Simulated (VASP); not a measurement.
# LiC12 (P6/mmm) in VASP: settings compared

The runs below take LiC12 through electric field gradients, with PBE, r2SCAN.

Program: VASP 6.6.1. These are calculated values, not measurements. Logs are shortened: lines on timing, memory, paths and dates and some standing lists are left out, and cuts for length are marked.

**1. Starting point**

It takes space group P6/mmm (No. 191, hexagonal). Conventional cell: a = 4.279 Å, b = 4.279 Å, c = 7.027 Å, α = 90.00°, β = 90.00°, γ = 120.00°. Li (site symmetry 6/mmm) is surrounded by 12 C at 2.34 Å. C (site symmetry m) is surrounded by 3 C at 1.43 Å.

The cell comes from a database or a generator and needn't be the stable form of this composition.

**2. Electric field gradients, PBE**

INCAR

```
PREC = Accurate
ENCUT = 520
EDIFF = 1E-8
ISMEAR = -1
SIGMA = 0.05
LREAL = False
LASPH = True
NELM = 100
ALGO = Fast
ISIF = 2
LWAVE = False
LCHARG = False
GGA = PE
LEFG = True
NBANDS = 38
```

KPOINTS

```
Automatic mesh
0
Gamma
  8 8 5
```

POSCAR

```
LiC12
1.0
    4.2791361103      0.0000000000      0.0000000000
   -2.1395680552      3.7058405778      0.0000000000
    0.0000000000      0.0000000000      7.0269652600
Li C
1 12
Direct
    0.0000000000      0.0000000000      0.0000000000
    0.6668194700      0.6668194700      0.7355296900
    0.3331805300      0.0000000000      0.7355296900
    0.0000000000      0.3331805300      0.7355296900
    0.3331805300      0.3331805300      0.7355296900
    0.6668194700      0.0000000000      0.7355296900
    0.0000000000      0.6668194700      0.7355296900
    0.3331805300      0.3331805300      0.2644703100
    0.6668194700      0.0000000000      0.2644703100
    0.0000000000      0.6668194700      0.2644703100
    0.6668194700      0.6668194700      0.2644703100
    0.3331805300      0.0000000000      0.2644703100
    0.0000000000      0.3331805300      0.2644703100
```

Potentials or basis: VASP PAW PBE potentials, release 64 (Li_sv, C).

Run with:

```sh
$ cat potpaw_PBE.64/Li_sv/POTCAR potpaw_PBE.64/C/POTCAR > POTCAR
$ mpirun -np 1 vasp_std > vasp.out
```

OUTCAR:

```text
PREC = Accurate
   ENCUT = 520
   EDIFF = 1E-8
   ISMEAR = -1
   LREAL = False
   LASPH = True
   NELM = 100
   ISIF = 2
   GGA = PE

 ion  position               nearest neighbor table
   1  0.000  0.000  0.000-
   2  0.667  0.667  0.736-   7 1.43   6 1.43   5 1.43
   3  0.333  0.000  0.736-   7 1.43   5 1.43   6 1.43
   4  0.000  0.333  0.736-   5 1.43   6 1.43   7 1.43
   5  0.333  0.333  0.736-   4 1.43   3 1.43   2 1.43
   6  0.667  0.000  0.736-   4 1.43   2 1.43   3 1.43
   7  0.000  0.667  0.736-   2 1.43   3 1.43   4 1.43
   8  0.333  0.333  0.264-  13 1.43  12 1.43  11 1.43
   9  0.667  0.000  0.264-  13 1.43  11 1.43  12 1.43
  10  0.000  0.667  0.264-  11 1.43  12 1.43  13 1.43
  11  0.667  0.667  0.264-  10 1.43   9 1.43   8 1.43
  12  0.333  0.000  0.264-  10 1.43   8 1.43   9 1.43
  13  0.000  0.333  0.264-   8 1.43   9 1.43  10 1.43

  LATTYP: Found a hexagonal cell.
 ALAT       =     4.2791361103
 C/A-ratio  =     1.6421457693

  Lattice vectors:

 A1 = (   4.2791361103,   0.0000000000,   0.0000000000)
 A2 = (  -2.1395680552,   3.7058405778,   0.0000000000)
 A3 = (   0.0000000000,   0.0000000000,   7.0269652600)

Analysis of symmetry for initial positions (statically):
=====================================================================
 Subroutine PRICEL returns:
 Original cell was already a primitive cell.

 Routine SETGRP: Setting up the symmetry group for a
 hexagonal supercell.

 Subroutine GETGRP returns: Found 24 space group operations
 (whereof 24 operations were pure point group operations)
 out of a pool of 24 trial point group operations.

The static configuration has the point symmetry D_6h.

Analysis of symmetry for dynamics (positions and initial velocities):
=====================================================================
 Subroutine PRICEL returns:
 Original cell was already a primitive cell.

 Routine SETGRP: Setting up the symmetry group for a
 hexagonal supercell.

 Subroutine GETGRP returns: Found 24 space group operations
 (whereof 24 operations were pure point group operations)
 out of a pool of 24 trial point group operations.

[... 1157 lines left out ...]
      direct lattice vectors                 reciprocal lattice vectors
     4.279136110  0.000000000  0.000000000     0.233692029  0.134922156  0.000000000
    -2.139568055  3.705840578  0.000000000     0.000000000  0.269844312  0.000000000
     0.000000000  0.000000000  7.026965260     0.000000000  0.000000000  0.142308943

 POSITION                                       TOTAL-FORCE (eV/Angst)
 -----------------------------------------------------------------------------------
      0.00000      0.00000      0.00000         0.000000      0.000000      0.000000
      1.42671      2.47113      5.16854        -0.009986     -0.017296      0.007002
      1.42572      0.00000      5.16854         0.019972      0.000000      0.007002
     -0.71286      1.23471      5.16854        -0.009986      0.017296      0.007002
      0.71286      1.23471      5.16854         0.009986      0.017296      0.007002
      2.85341      0.00000      5.16854        -0.019972      0.000000      0.007002
     -1.42671      2.47113      5.16854         0.009986     -0.017296      0.007002
      0.71286      1.23471      1.85842         0.009986      0.017296     -0.007002
      2.85341      0.00000      1.85842        -0.019972      0.000000     -0.007002
     -1.42671      2.47113      1.85842         0.009986     -0.017296     -0.007002
      1.42671      2.47113      1.85842        -0.009986     -0.017296     -0.007002
      1.42572      0.00000      1.85842         0.019972      0.000000     -0.007002
     -0.71286      1.23471      1.85842        -0.009986      0.017296     -0.007002
 -----------------------------------------------------------------------------------
    total drift:                                0.000000      0.000000      0.000000

  FREE ENERGIE OF THE ION-ELECTRON SYSTEM (eV)
  ---------------------------------------------------
  free  energy   TOTEN  =      -112.6533820199 eV

  energy  without entropy=     -112.6420060945  energy(sigma->0) =     -112.64769406

 Electric field gradients (V/A^2)
---------------------------------------------------------------------
 ion       V_xx      V_yy      V_zz      V_xy      V_xz      V_yz
---------------------------------------------------------------------
   1      -0.607    -0.616     1.224    -0.008    -0.000     0.000
   2     -11.635   -11.554    23.189     0.070     0.860     1.489
   3     -11.513   -11.676    23.189    -0.000    -1.719     0.000
   4     -11.635   -11.554    23.189    -0.071     0.860    -1.489
   5     -11.635   -11.554    23.189     0.070    -0.860    -1.489
   6     -11.513   -11.676    23.189    -0.000     1.719    -0.000
   7     -11.635   -11.554    23.189    -0.071    -0.860     1.489
   8     -11.635   -11.554    23.189     0.070     0.860     1.489
   9     -11.513   -11.676    23.189    -0.000    -1.719     0.000
  10     -11.635   -11.554    23.189    -0.071     0.860    -1.489
  11     -11.635   -11.554    23.189     0.070    -0.860    -1.489
  12     -11.513   -11.676    23.189    -0.000     1.719    -0.000
  13     -11.635   -11.554    23.189    -0.071    -0.860     1.489
---------------------------------------------------------------------

 Electric field gradients after diagonalization (V/A^2)
 (convention: |V_zz| > |V_xx| > |V_yy|)
----------------------------------------------------------------------
 ion       V_xx      V_yy      V_zz     asymmetry (V_yy - V_xx)/ V_zz
----------------------------------------------------------------------
   1      -0.620    -0.603     1.224       0.014
   2     -11.675   -11.599    23.274       0.003
   3     -11.676   -11.598    23.274       0.003
   4     -11.676   -11.598    23.274       0.003
   5     -11.675   -11.599    23.274       0.003
   6     -11.676   -11.598    23.274       0.003
   7     -11.676   -11.598    23.274       0.003
   8     -11.675   -11.599    23.274       0.003
   9     -11.676   -11.598    23.274       0.003
  10     -11.676   -11.598    23.274       0.003
  11     -11.675   -11.599    23.274       0.003
  12     -11.676   -11.598    23.274       0.003
  13     -11.676   -11.598    23.274       0.003
----------------------------------------------------------------------

           NMR quadrupolar parameters

 Cq : quadrupolar parameter    Cq=e*Q*V_zz/h
 eta: asymmetry parameters     (V_yy - V_xx)/ V_zz
 Q  : nuclear electric quadrupole moment in mb (millibarn)
----------------------------------------------------------------------
 ion       Cq(MHz)       eta       Q (mb)
----------------------------------------------------------------------
   1       0.003       0.014       1.000
   2       0.056       0.003       1.000
   3       0.056       0.003       1.000
   4       0.056       0.003       1.000
   5       0.056       0.003       1.000
   6       0.056       0.003       1.000
   7       0.056       0.003       1.000
   8       0.056       0.003       1.000
   9       0.056       0.003       1.000
  10       0.056       0.003       1.000
  11       0.056       0.003       1.000
  12       0.056       0.003       1.000
  13       0.056       0.003       1.000
----------------------------------------------------------------------
```

Run time: 12 min. Hardware: 1 thread of Intel Xeon Platinum 8259CL at 2.50GHz (Skylake/Cascade Lake), shared host; peak memory 0.27 GiB.

Results:

| Quantity | Value |
| --- | --- |
| Free energy | -112.6534 eV |
| Largest force | 0.021 eV/Å |
| Band gap on the k mesh | none (metal or under the smearing width) |

Forces in eV/Å, atoms in the order of the input:
```
Li   0.000  0.000  0.000
C   -0.010 -0.017  0.007
C    0.020  0.000  0.007
C   -0.010  0.017  0.007
C    0.010  0.017  0.007
C   -0.020  0.000  0.007
C    0.010 -0.017  0.007
C    0.010  0.017 -0.007
C   -0.020  0.000 -0.007
C    0.010 -0.017 -0.007
C   -0.010 -0.017 -0.007
C    0.020  0.000 -0.007
C   -0.010  0.017 -0.007
```

Levels at points of the mesh, in eV from the Fermi level:
| k point | band 22 | band 23 | band 24 | band 25 | band 26 | band 27 | band 28 | band 29 |
| --- | --- | --- | --- | --- | --- | --- | --- | --- |
| (0.00, 0.00, 0.00) | -2.13 | -2.13 | -1.71 | -1.71 | -0.76 | -0.76 | -0.56 | -0.56 |
| (0.50, 0.00, 0.00) | -5.94 | -5.71 | -4.33 | -2.98 | -0.29 | 1.11 | 3.78 | 4.63 |

Electric field gradients, principal values (V/Å²):
| atom | Vxx | Vyy | Vzz |
| --- | --- | --- | --- |
| 1 Li | -0.603 | -0.620 | 1.224 |
| 2 C | -11.599 | -11.675 | 23.274 |
| 3 C | -11.598 | -11.676 | 23.274 |
| 4 C | -11.598 | -11.676 | 23.274 |
| 5 C | -11.599 | -11.675 | 23.274 |
| 6 C | -11.598 | -11.676 | 23.274 |
| 7 C | -11.598 | -11.676 | 23.274 |
| 8 C | -11.599 | -11.675 | 23.274 |
| 9 C | -11.598 | -11.676 | 23.274 |
| 10 C | -11.598 | -11.676 | 23.274 |
| 11 C | -11.599 | -11.675 | 23.274 |
| 12 C | -11.598 | -11.676 | 23.274 |
| 13 C | -11.598 | -11.676 | 23.274 |

**3. Electric field gradients, r2SCAN**

POSCAR is that of step 2.

INCAR.step1

```
PREC     = Accurate       # precision mode
ENCUT    = 520            # plane-wave cutoff, eV
ISMEAR   = -1             # smearing method
SIGMA    = 0.05           # smearing width, eV
LREAL    = False          # projectors in reciprocal space
LASPH    = True           # aspherical terms in the spheres
NELM     = 80             # most SCF steps
NBANDS   = 38             # bands
GGA      = PE             # functional
ALGO     = Normal         # electronic algorithm
EDIFF    = 1E-4           # SCF threshold, eV
LWAVE    = True           # write WAVECAR
LCHARG   = False          # write CHGCAR
```

INCAR.step2

```
PREC     = Accurate       # precision mode
ENCUT    = 520            # plane-wave cutoff, eV
EDIFF    = 1E-8           # SCF threshold, eV
ISMEAR   = -1             # smearing method
SIGMA    = 0.05           # smearing width, eV
LREAL    = False          # projectors in reciprocal space
LASPH    = True           # aspherical terms in the spheres
NELM     = 80             # most SCF steps
ALGO     = Normal         # electronic algorithm
ISIF     = 2              # what is computed and relaxed
LWAVE    = False          # write WAVECAR
LCHARG   = False          # write CHGCAR
METAGGA  = R2SCAN         # meta-GGA
LMIXTAU  = True         
LEFG     = True         
NBANDS   = 38             # bands
ISTART   = 1
```

KPOINTS

```
Automatic mesh
0
Gamma
  9 9 5
```

Potentials or basis: VASP PAW PBE potentials, release 64 (Li_sv, C).

Run with:

```sh
$ cat potpaw_PBE.64/Li_sv/POTCAR potpaw_PBE.64/C/POTCAR > POTCAR
$ cp INCAR.step1 INCAR
$ mpirun -np 1 vasp_std > vasp.out
$ cp INCAR.step2 INCAR
$ mpirun -np 1 vasp_std > vasp.out
```

OUTCAR:

```text
PREC = Accurate
   ENCUT = 520
   EDIFF = 1E-8
   ISMEAR = -1
   LREAL = False
   LASPH = True
   NELM = 80
   ISIF = 2
   METAGGA = R2SCAN
   ISTART = 1

 ion  position               nearest neighbor table
   1  0.000  0.000  0.000-
   2  0.667  0.667  0.736-   7 1.43   6 1.43   5 1.43
   3  0.333  0.000  0.736-   7 1.43   5 1.43   6 1.43
   4  0.000  0.333  0.736-   5 1.43   6 1.43   7 1.43
   5  0.333  0.333  0.736-   4 1.43   3 1.43   2 1.43
   6  0.667  0.000  0.736-   4 1.43   2 1.43   3 1.43
   7  0.000  0.667  0.736-   2 1.43   3 1.43   4 1.43
   8  0.333  0.333  0.264-  13 1.43  12 1.43  11 1.43
   9  0.667  0.000  0.264-  13 1.43  11 1.43  12 1.43
  10  0.000  0.667  0.264-  11 1.43  12 1.43  13 1.43
  11  0.667  0.667  0.264-  10 1.43   9 1.43   8 1.43
  12  0.333  0.000  0.264-  10 1.43   8 1.43   9 1.43
  13  0.000  0.333  0.264-   8 1.43   9 1.43  10 1.43

  LATTYP: Found a hexagonal cell.
 ALAT       =     4.2791361103
 C/A-ratio  =     1.6421457693

  Lattice vectors:

 A1 = (   4.2791361103,   0.0000000000,   0.0000000000)
 A2 = (  -2.1395680552,   3.7058405778,   0.0000000000)
 A3 = (   0.0000000000,   0.0000000000,   7.0269652600)

Analysis of symmetry for initial positions (statically):
=====================================================================
 Subroutine PRICEL returns:
 Original cell was already a primitive cell.

 Routine SETGRP: Setting up the symmetry group for a
 hexagonal supercell.

 Subroutine GETGRP returns: Found 24 space group operations
 (whereof 24 operations were pure point group operations)
 out of a pool of 24 trial point group operations.

The static configuration has the point symmetry D_6h.

Analysis of symmetry for dynamics (positions and initial velocities):
=====================================================================
 Subroutine PRICEL returns:
 Original cell was already a primitive cell.

 Routine SETGRP: Setting up the symmetry group for a
 hexagonal supercell.
[... 1178 lines left out ...]
      1.42671      2.47113      1.85842        -0.007491     -0.012974     -0.000815
      1.42572      0.00000      1.85842         0.014981      0.000000     -0.000815
     -0.71286      1.23471      1.85842        -0.007491      0.012974     -0.000815
 -----------------------------------------------------------------------------------
    total drift:                                0.000000      0.000000      0.000000

  FREE ENERGIE OF THE ION-ELECTRON SYSTEM (eV)
  ---------------------------------------------------
  free  energy   TOTEN  =      -121.9506434793 eV

  energy  without entropy=     -121.9381416122  energy(sigma->0) =     -121.94439255

 Electric field gradients (V/A^2)
---------------------------------------------------------------------
 ion       V_xx      V_yy      V_zz      V_xy      V_xz      V_yz
---------------------------------------------------------------------
   1      -0.667    -0.675     1.342    -0.008    -0.000     0.000
   2     -11.977   -11.935    23.911     0.036     0.823     1.425
   3     -11.913   -11.999    23.912    -0.000    -1.645     0.000
   4     -11.977   -11.935    23.912    -0.037     0.823    -1.425
   5     -11.977   -11.935    23.911     0.036    -0.823    -1.425
   6     -11.913   -11.999    23.912    -0.000     1.645    -0.000
   7     -11.977   -11.935    23.912    -0.037    -0.823     1.425
   8     -11.977   -11.935    23.911     0.036     0.823     1.425
   9     -11.913   -11.999    23.912    -0.000    -1.645     0.000
  10     -11.977   -11.935    23.912    -0.037     0.823    -1.425
  11     -11.977   -11.935    23.911     0.036    -0.823    -1.425
  12     -11.913   -11.999    23.912    -0.000     1.645    -0.000
  13     -11.977   -11.935    23.912    -0.037    -0.823     1.425
---------------------------------------------------------------------

 Electric field gradients after diagonalization (V/A^2)
 (convention: |V_zz| > |V_xx| > |V_yy|)
----------------------------------------------------------------------
 ion       V_xx      V_yy      V_zz     asymmetry (V_yy - V_xx)/ V_zz
----------------------------------------------------------------------
   1      -0.680    -0.662     1.342       0.013
   2     -11.998   -11.989    23.987       0.000
   3     -11.999   -11.988    23.987       0.000
   4     -11.999   -11.988    23.987       0.000
   5     -11.998   -11.989    23.987       0.000
   6     -11.999   -11.988    23.987       0.000
   7     -11.999   -11.988    23.987       0.000
   8     -11.998   -11.989    23.987       0.000
   9     -11.999   -11.988    23.987       0.000
  10     -11.999   -11.988    23.987       0.000
  11     -11.998   -11.989    23.987       0.000
  12     -11.999   -11.988    23.987       0.000
  13     -11.999   -11.988    23.987       0.000
----------------------------------------------------------------------

           NMR quadrupolar parameters

 Cq : quadrupolar parameter    Cq=e*Q*V_zz/h
 eta: asymmetry parameters     (V_yy - V_xx)/ V_zz
 Q  : nuclear electric quadrupole moment in mb (millibarn)
----------------------------------------------------------------------
 ion       Cq(MHz)       eta       Q (mb)
----------------------------------------------------------------------
   1       0.003       0.013       1.000
   2       0.058       0.000       1.000
   3       0.058       0.000       1.000
   4       0.058       0.000       1.000
   5       0.058       0.000       1.000
   6       0.058       0.000       1.000
   7       0.058       0.000       1.000
   8       0.058       0.000       1.000
   9       0.058       0.000       1.000
  10       0.058       0.000       1.000
  11       0.058       0.000       1.000
  12       0.058       0.000       1.000
  13       0.058       0.000       1.000
----------------------------------------------------------------------
```

OUTCAR.step1:

```text
PREC = Accurate
   ENCUT = 520
   ISMEAR = -1
   LREAL = False
   LASPH = True
   NELM = 80
[... 1227 lines left out ...]
      1.42671      2.47113      1.85842        -0.013132     -0.022745     -0.009786
      1.42572      0.00000      1.85842         0.026263      0.000000     -0.009786
     -0.71286      1.23471      1.85842        -0.013132      0.022745     -0.009786
 -----------------------------------------------------------------------------------
    total drift:                                0.000000      0.000000      0.000000

  FREE ENERGIE OF THE ION-ELECTRON SYSTEM (eV)
  ---------------------------------------------------
  free  energy   TOTEN  =      -112.6454439588 eV

  energy  without entropy=     -112.6322271926  energy(sigma->0) =     -112.63883558
```

It took 8.4 min on 1 thread of Intel Xeon Platinum 8259CL at 2.50GHz (Skylake/Cascade Lake), shared host; peak memory 0.29 GiB.

Results:

- Free energy: -121.9506 eV
- Largest force: 0.015 eV/Å
- Band gap on the k mesh: none (metal or under the smearing width)

Forces on the atoms (eV/Å):
```
Li   0.000  0.000  0.000
C   -0.007 -0.013  0.001
C    0.015  0.000  0.001
C   -0.007  0.013  0.001
C    0.007  0.013  0.001
C   -0.015  0.000  0.001
C    0.007 -0.013  0.001
C    0.007  0.013 -0.001
C   -0.015  0.000 -0.001
C    0.007 -0.013 -0.001
C   -0.007 -0.013 -0.001
C    0.015  0.000 -0.001
C   -0.007  0.013 -0.001
```

Levels at points of the mesh, in eV from the Fermi level:
```csv
k point,band 21,band 22,band 23,band 24,band 25,band 26,band 27,band 28,band 29,band 30
"(0.00, 0.00, 0.00)",-4.28,-2.25,-2.25,-1.82,-1.82,-0.83,-0.83,-0.60,-0.60,2.39
```

Electric field gradients, principal values (V/Å²):
| atom | Vxx | Vyy | Vzz |
| --- | --- | --- | --- |
| 1 Li | -0.662 | -0.680 | 1.342 |
| 2 C | -11.989 | -11.998 | 23.987 |
| 3 C | -11.988 | -11.999 | 23.987 |
| 4 C | -11.988 | -11.999 | 23.987 |
| 5 C | -11.989 | -11.998 | 23.987 |
| 6 C | -11.988 | -11.999 | 23.987 |
| 7 C | -11.988 | -11.999 | 23.987 |
| 8 C | -11.989 | -11.998 | 23.987 |
| 9 C | -11.988 | -11.999 | 23.987 |
| 10 C | -11.988 | -11.999 | 23.987 |
| 11 C | -11.989 | -11.998 | 23.987 |
| 12 C | -11.988 | -11.999 | 23.987 |
| 13 C | -11.988 | -11.999 | 23.987 |

Caveat: the PAW data sets were made with another functional, which shifts forces and pressure a little.
